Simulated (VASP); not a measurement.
# A slab model of a single sheet of Bi2Se3, part 2 of 3

Wanted: how a single sheet of Bi2Se3 relaxes, and what it costs to take an electron out.

VASP 6.6.1; PBE with D3(BJ); plane waves and PAW (Se, Bi).

So far. Step 2 (Relaxing the slab): The run ended after 3 ionic steps, 0.003 eV below its first step, once the forces on the free atoms met EDIFFG = -0.03.

## Step 3: Potential and states of the slab

A static run writes the electrostatic potential without exchange and correlation (LVHAR), which is flat in the vacuum and gives the level to count from. The dipole correction cancels the field that unlike faces would set up across the vacuum.

Input file INCAR:

```
SYSTEM = Bi2Se3
PREC = Normal
ENCUT = 300
EDIFF = 1E-06
NELM = 120
ISMEAR = 0
SIGMA = 0.05
LREAL = .FALSE.
ALGO = Fast
GGA = PE
IVDW = 12
NBANDS = 29
LORBIT = 11
LWAVE = .TRUE.
LCHARG = .TRUE.
IDIPOL = 3
LDIPOL = .TRUE.
DIPOL = 0.5 0.5 0.5
LVHAR = .TRUE.
LVACPOTAV = .TRUE.
LELF = .TRUE.
NEDOS = 1500
```

Input file POSCAR:

```
Bi2Se3
1.0
    4.1430000000      0.0000000000      0.0000000000
   -2.0715000000      3.5879432480      0.0000000000
    0.0000000000      0.0000000000     21.9661842666
Se Bi
3 2
Direct
    0.3333333330      0.6666666670      0.6590009132
    0.6666666670      0.3333333330      0.5000000000
    0.0000000000      0.0000000000      0.3409990868
    0.0000000000      0.0000000000      0.5874829861
    0.3333333330      0.6666666670      0.4125170139
```

Input file KPOINTS:

```
Automatic mesh
0
Gamma
9 9 1
0 0 0
```

Input file KPOINTS_OPT:

```
Line mode
14
Line-mode
Reciprocal
  0.00000000   0.00000000   0.00000000 GAMMA
  0.50000000   0.00000000   0.00000000 M

  0.50000000   0.00000000   0.00000000 M
  0.33333333   0.33333333   0.00000000 K

  0.33333333   0.33333333   0.00000000 K
  0.00000000   0.00000000   0.00000000 GAMMA
```

The projector-augmented-wave data sets are Se and Bi (PBE family, release 64).

Command:

```
$ mpirun -np 2 vasp_std
```

The program printed:

```text
[banner, memory and clock lines left out]
running    2 mpi-ranks, on    1 nodes
 distrk:  each k-point on    2 cores,    1 groups
 distr:  one band on    1 cores,    2 groups

 POSCAR found type information on POSCAR SeBi
 POSCAR found :  2 types and       5 ions
 LDA part: xc-table for (Slater+PW92), standard interpolation
|                                                                             |
|           W    W    AA    RRRRR   N    N  II  N    N   GGGG   !!!           |
|           W    W   A  A   R    R  NN   N  II  NN   N  G    G  !!!           |
|           W    W  A    A  R    R  N N  N  II  N N  N  G       !!!           |
|           W WW W  AAAAAA  RRRRR   N  N N  II  N  N N  G  GGG   !            |
|           WW  WW  A    A  R   R   N   NN  II  N   NN  G    G                |
|           W    W  A    A  R    R  N    N  II  N    N   GGGG   !!!           |
|                                                                             |
|     The number of bands has been changed from the values supplied in        |
|     The orbitals not found in the WAVECAR file will be initialized with     |
|     random numbers, which is usually adequate. For correlated               |
|     calculations, however, you should redo the groundstate calculation.     |
|     I found NBANDS = 29. Now, NBANDS = 30.                                  |
|                                                                             |

 POSCAR, INCAR and KPOINTS ok, starting setup
 FFT: planning ... GRIDC
 FFT: planning ... GRID_SOFT
 FFT: planning ... GRID
 WAVECAR not read
 entering main loop
       N       E                     dE             d eps       ncg     rms          rms(c)
DAV:   1     0.135035000318E+03    0.13504E+03   -0.66760E+03   720   0.447E+02
DAV:   2    -0.419664168907E+01   -0.13923E+03   -0.13055E+03  1054   0.111E+02
DAV:   3    -0.204899950219E+02   -0.16293E+02   -0.16111E+02   890   0.412E+01
DAV:   4    -0.210518051069E+02   -0.56181E+00   -0.56160E+00   940   0.814E+00
DAV:   5    -0.210586893264E+02   -0.68842E-02   -0.68839E-02   988   0.917E-01    0.656E+00
RMM:   6    -0.202124673859E+02    0.84622E+00   -0.10612E+00   803   0.261E+00    0.385E+00
RMM:   7    -0.202000860990E+02    0.12381E-01   -0.21996E-01   831   0.137E+00    0.191E+00
RMM:   8    -0.202009801861E+02   -0.89409E-03   -0.29085E-02   931   0.603E-01    0.355E-01
RMM:   9    -0.202005018664E+02    0.47832E-03   -0.67905E-03   918   0.304E-01    0.182E-01
RMM:  10    -0.202006219655E+02   -0.12010E-03   -0.13912E-03  1076   0.131E-01    0.179E-01
RMM:  11    -0.202006155985E+02    0.63671E-05   -0.91017E-05   974   0.420E-02    0.111E-01
RMM:  12    -0.202006910330E+02   -0.75434E-04   -0.27457E-04   932   0.569E-02    0.843E-02
RMM:  13    -0.202006912512E+02   -0.21826E-06   -0.46092E-05  1007   0.239E-02    0.695E-02
RMM:  14    -0.202006907695E+02    0.48169E-06   -0.60836E-06   985   0.963E-03
|                                                                             |
|           W    W    AA    RRRRR   N    N  II  N    N   GGGG   !!!           |
|           W    W   A  A   R    R  NN   N  II  NN   N  G    G  !!!           |
|           W    W  A    A  R    R  N N  N  II  N N  N  G       !!!           |
|           W WW W  AAAAAA  RRRRR   N  N N  II  N  N N  G  GGG   !            |
|           WW  WW  A    A  R   R   N   NN  II  N   NN  G    G                |
|           W    W  A    A  R    R  N    N  II  N    N   GGGG   !!!           |
|                                                                             |
|     Did not find any points to average over, which means that no vacuum     |
|     field-free region was found. Please increase the size of  your cell     |
|     in the dimension of the dipole correction to obtain accurate            |
|     workfunction values.                                                    |
|                                                                             |

   1 F= -.21790340E+02 E0= -.21790340E+02  d E =-.118608E-10
 Start KPOINTS_OPT (optional k-point list driver)
k-point batch [1-12\42]
       N       E                     dE             ncg
DAV:   1    -0.341290814555E+03   -0.31524E+04      720
DAV:   2    -0.204163403337E+04   -0.17003E+04     1016
DAV:   3    -0.224592870428E+04   -0.20429E+03      874
DAV:   4    -0.225312802660E+04   -0.71993E+01      950
DAV:   5    -0.225321326975E+04   -0.85243E-01      978
DAV:   6    -0.225321578608E+04   -0.25163E-02      960
DAV:   7    -0.225321589877E+04   -0.11269E-03      986
DAV:   8    -0.225321590520E+04   -0.64304E-05      668
DAV:   9    -0.225321590569E+04   -0.48752E-06      610
[...]
k-point batch [37-42\42]
       N       E                     dE             ncg
DAV:   1     0.283336417711E+04   -0.55468E+03      360
DAV:   2     0.194726898509E+04   -0.88610E+03      516
DAV:   3     0.183461520904E+04   -0.11265E+03      448
DAV:   4     0.183103938795E+04   -0.35758E+01      476
DAV:   5     0.183099026486E+04   -0.49123E-01      484
DAV:   6     0.183098906699E+04   -0.11979E-02      484
DAV:   7     0.183098902214E+04   -0.44851E-04      492
DAV:   8     0.183098901933E+04   -0.28019E-05      332
DAV:   9     0.183098901912E+04   -0.21694E-06      292
 writing wavefunctions
```

Wall time 36 s (2 MPI ranks of AMD EPYC 7R43, shared host); peak memory 0.33 GiB; 71 s of CPU time.

Parts of OUTCAR (step 3):

```text
 Found     12 irreducible k-points:

   k-points           NKPTS =     12   k-points in BZ     NKDIM =     12   number of bands    NBANDS=     30

   NELECT =      28.0000    total number of electrons

 E-fermi :  -1.5048

 k-point     1 :       0.0000    0.0000    0.0000
  band No.  band energies     occupation
    ...
     10      -2.7400      2.00000
     11      -2.4364      2.00000
     12      -2.3846      2.00000
     13      -2.3846      2.00000
     14      -2.1079      2.00000
     15      -0.8385      0.00000
     16       0.4312      0.00000
     17       0.4312      0.00000
     18       0.9382      0.00000
     19       1.4531      0.00000
    ...

 k-point     2 :       0.1111    0.0000    0.0000
  band No.  band energies     occupation
    ...
     10      -2.9398      2.00000
     11      -2.8850      2.00000
     12      -2.3324      2.00000
     13      -1.9917      2.00000
     14      -1.8000      2.00000
     15      -0.2846      0.00000
     16       0.3410      0.00000
     17       0.6225      0.00000
     18       1.0787      0.00000
     19       1.6317      0.00000
    ...

 Edisp (eV)   -1.58965

  Total      -0.34902    -0.34902     0.09433    -0.00000     0.00000     0.00000
  in kB      -1.71257    -1.71257     0.46286    -0.00000     0.00000     0.00000
  external pressure =       -0.99 kB  Pullay stress =        0.00 kB

 POSITION                                       TOTAL-FORCE (eV/Angst)
 -----------------------------------------------------------------------------------
     -0.00000      2.39196     14.47574         0.000000      0.000000      0.017747
      2.07150      1.19598     10.98309         0.000000     -0.000000     -0.000000
      0.00000      0.00000      7.49045        -0.000000      0.000000     -0.017747
      0.00000      0.00000     12.90476         0.000000      0.000000      0.008039
     -0.00000      2.39196      9.06142        -0.000000     -0.000000     -0.008039
 -----------------------------------------------------------------------------------
    total drift:                                0.000000     -0.000000      0.000000

  FREE ENERGIE OF THE ION-ELECTRON SYSTEM (eV)
  ---------------------------------------------------
  free  energy   TOTEN  =       -21.7903396139 eV

  energy  without entropy=      -21.7903396139  energy(sigma->0) =      -21.79033961

 vacuum level on the upper side and lower side of the slab         4.250         4.250

 total charge
# of ion       s       p       d       tot
------------------------------------------
    1        1.483   2.276   0.018   3.778
    2        1.470   2.330   0.021   3.821
    3        1.483   2.276   0.018   3.778
    4        1.827   1.518   0.155   3.500
    5        1.827   1.518   0.155   3.500
--------------------------------------------------
tot          8.090   9.919   0.367  18.376

[... 8 parts as in an earlier step ...]

[... 6 further parts left out ...]
```

Numbers from this step:

```
electronic cycles                                 : 14
Fermi energy                                      : -1.505 eV
least gap on mesh and path                        : 0.8843 eV
least direct gap on mesh and path                 : 1.269 eV
vacuum levels                                     : 4.25, 4.25 eV
ionisation potentials of the upper and lower face : 5.973, 5.973 eV
electron affinities of the upper and lower face   : 5.088, 5.088 eV
```

The electronic bands at the labelled points (eV, zero at the valence-band top; v1 is the highest filled band, c1 the lowest empty one):

```tsv
point	v4	v3	v2	v1	c1	c2	c3	c4
Γ	-0.71	-0.66	-0.66	-0.39	0.88	2.15	2.15	2.66
0.46 of the way	-1.20	-0.81	-0.64	0.00	1.70	2.69	2.69	3.30
M	-1.75	-1.01	-0.81	-0.57	1.72	2.85	2.92	3.60
0.46 of the way	-2.07	-1.03	-0.72	-0.27	2.35	2.50	3.13	4.08
K	-2.24	-1.29	-0.37	-0.37	2.37	3.12	3.12	4.42
0.46 of the way	-1.62	-0.84	-0.28	-0.25	2.26	2.50	2.96	3.40
Γ	-0.71	-0.66	-0.66	-0.39	0.88	2.15	2.15	2.66
```

Of the projections kept (Se, Bi), the largest for each band there; the rest of the weight can lie on other orbitals:

```tsv
point	v4	v3	v2	v1	c1	c2	c3	c4
Γ	Se 0.77	Se 0.90	Se 0.90	Se 0.75	Bi 0.74	Bi 0.78	Bi 0.78	Bi 0.68
M	Se 0.59	Se 0.89	Se 0.91	Se 0.76	Bi 0.58	Bi 0.65	Bi 0.61	Bi 0.54
K	Se 0.54	Se 0.91	Se 0.82	Se 0.82	Bi 0.57	Bi 0.58	Bi 0.58	Bi 0.52
Γ	Se 0.77	Se 0.90	Se 0.90	Se 0.75	Bi 0.74	Bi 0.78	Bi 0.78	Bi 0.68
```

The density of states has structure finer than the step of the table below, so its rows give means over 1 eV, whole bins alone (the curve runs from -12.0 to 8.81 eV). Peaks (eV: height): total -11.8: 9.80, -2.5: 9.00, 8.0: 9.54, 8.3: 8.73; Se s -11.8: 6.80, -9.6: 1.07; Se p -1.0: 3.65, -0.7: 3.22, -0.5: 3.08, -0.3: 3.43; Se d 6.8: 0.329, 7.6: 0.36, 8.1: 0.510, 8.5: 0.431; Bi s -10.2: 2.97, -10.0: 2.37, -9.8: 1.97, -9.6: 3.35.

Means over bins of 0.070 eV. The density of states by energy, zero at the valence-band top; means over each step; values in states/eV/cell:

```tsv
energy (eV)	total	Se s	Se p	Se d	Bi s	Bi p	Bi d
-11	3.0e-4	2.2e-4	0	0	0	6.3e-6	2.1e-6
-10	2.44	0.353	0.0598	0.00612	1.65	0.0141	0.00328
-9	1.29	0.349	0.0287	0.00169	0.709	0.0117	0.00148
-8	0.283	0.0959	0.00480	1.1e-4	0.149	0.00107	6.8e-5
-7	0	0	0	0	0	0	0
-6	0	0	0	0	0	0	0
-5	0.272	0.00376	0.0654	3.8e-4	2.2e-5	0.0721	5.8e-4
-4	1.81	0.0143	0.468	0.00455	0.00487	0.477	0.00891
-3	4.23	0.0583	1.25	0.0148	0.0279	1.05	0.0333
-2	4.41	0.0513	1.52	0.0176	0.0325	0.977	0.0492
-1	4.80	0.0190	2.28	0.00789	0.0773	0.271	0.149
0	2.51	0.00469	1.19	0.00301	0.218	0.0473	0.0452
1	0.153	0.0124	0.0115	0.00222	0.00124	0.0652	8.3e-4
2	2.84	0.122	0.481	0.0487	0.0118	1.07	0.0453
3	3.89	0.0545	0.782	0.0873	0.0408	1.55	0.0463
4	3.43	0.0423	0.895	0.0640	0.00643	1.29	0.0180
5	2.87	0.0147	0.552	0.105	0.00228	0.642	0.187
6	2.52	0.0113	0.0666	0.0938	0.00317	0.0701	0.229
7	3.91	0.0169	0.151	0.147	0.00320	0.116	0.342
8	6.13	0.0313	0.302	0.285	0.0219	0.163	0.577
```

Zero at the Fermi level. The planar average of the electrostatic potential by height:

height (Å), planar average of the electrostatic potential (eV) and a bar from the least value:
```
        0        5.8 ##############################
        1        5.8 ##############################
        2        5.8 ##############################
        3        5.8 ##############################
        4        5.8 ##############################
        5        5.7 ##############################
        6        5.3 #############################
        7       -1.9 ###############
        8       -5.1 #########
        9      -10.0 
       10       -1.5 ################
       11       -4.6 ##########
       12       -1.7 ################
       13       -9.9 
       14       -5.1 #########
       15       -1.5 ################
       16        5.4 #############################
       17        5.7 ##############################
       18        5.8 ##############################
       19        5.8 ##############################
       20        5.8 ##############################
       21        5.8 ##############################
```

Density of states in the PAW spheres, an atom over height of the layer and energy from the Fermi level.

Ten even steps from '0' (0.00 states/eV) to '9' (1.05 states/eV), each cell a mean:
```
00000
00000
72627
62826
71917
52325
54245
65356
55455
35453
35553
12221
02220
02220
00000
00000
00000
00000
00000
00000
00000
00000
```
Columns: height of the layer (Å) from 7.5 to 14.5 (not evenly spaced); rows upwards: energy from the Fermi level (eV) from -7.9 to 0.5.

Valence density in the ca plane at fractional y = 0.000, with atoms of Se and Bi within 0.2 Å of it. It is the smooth field of the valence electrons, not physical close to the nuclei.

Ten even steps from '0' (-0.04 e/Å³) to '9' (0.81 e/Å³), each cell a mean:
```
00000000000000001597488421000012342123210000
00000000000000001379996311101111344333211000
00000000000000000135553221111111233333211100
00000000000000000012222222222222212222222110
00000000000000000001112222223332211112332110
00000000000000000000111222223332211112333210
00000000000000000011122222222332111122232110
00000000000000000123333221111222222222221100
00000000000000001257875311111111234333211000
00000000000000001489897421000112343233211000
00000000000000002595068421000012331023210000
```
Columns run along c (16.0 Å, from fractional 0.01 to 0.74 of the cell), rows up along a (4.1 Å). Atoms in or near the plane, at fractional coordinates: Se at (0.34, 0.00), Bi at (0.59, 0.00).

Electrostatic potential energy in the ca plane at fractional y = 0.000, with atoms of Se and Bi within 0.2 Å of it. With pseudopotentials it is smooth inside the atoms' cores, unlike the true potential.

Values in eV, 6 rows by 16 columns, each cell a mean:
```
  4   4   4   4   4   4 -14 -40  -7   2   2  -6 -44 -33   0   4
  4   4   4   4   4   4   1  -6  -1   0   2   0 -13  -8   1   4
  4   4   4   4   4   4   4   2  -4  -4  -1   0   1   1  -1   3
  4   4   4   4   4   4   3   1  -3  -3   0   0   0   0   0   3
  4   4   4   4   4   4  -1 -16  -1   1   2  -1 -23 -15   1   4
  4   4   4   4   4   4 -18 -39 -10   2   2  -8 -47 -37   0   4
```
Columns run along c (16.0 Å, from fractional 0.01 to 0.74 of the cell; values clipped at the 3rd and 97th percentile), rows up along a (4.1 Å). Atoms in or near the plane, at fractional coordinates: Se at (0.34, 0.00), Bi at (0.59, 0.00).

ELF in the ca plane at fractional y = 0.000, with atoms of Se and Bi within 0.2 Å of it. It is the smooth field of the valence electrons, not physical close to the nuclei.

Ten even steps from '0' (0.00) to '9' (0.95), each cell a mean:
```
00000000000032368998678741000014899998510000
00000000000001257898888631001113799986421000
00000000000000135788876421112332367764443210
00000000000000012345544443234664223334566542
00000000000000000011123455346776311135777753
00000000000000000000113565446776310135777754
00000000000000001233333444335665312235677643
00000000000000124677765432123443345554455421
00000000000301246899887521001112589986322100
00000000000101368998788631000014899997410000
00000000000001368997568741000015999998510000
```
Columns run along c (16.0 Å, from fractional 0.01 to 0.74 of the cell), rows up along a (4.1 Å). Atoms in or near the plane, at fractional coordinates: Se at (0.34, 0.00), Bi at (0.59, 0.00).

The map of layer states is cut here 0.5 eV above the Fermi level, so it leaves out the states above that.

The vacuum level lies 5.97 eV above the highest filled level at the upper face; both faces agree, as the slab has next to no dipole.

The program found no field-free point at its default tolerance, but its printed level agrees with the flat part of the planar average.

(Continued in part 3 of 3.)

[Lines on the potential files, build, host, timing and source positions are cut from VASP's logs without a mark.]

[Logs are printed without paths, hosts, clocks, repeated set-up lines and the standing remarks that a program may print on its own settings, such as how far it seeks lower states.]

[Hosts, paths, dates, database ids (printed as entryN), source tags and the programs' standing remarks are cut or masked in the printed files.]

[In band tables of VASP the shares of atoms and orbitals are scaled to a sum of 1 inside the atoms' spheres.]

[Runs that stopped without an error message from VASP are left out.]
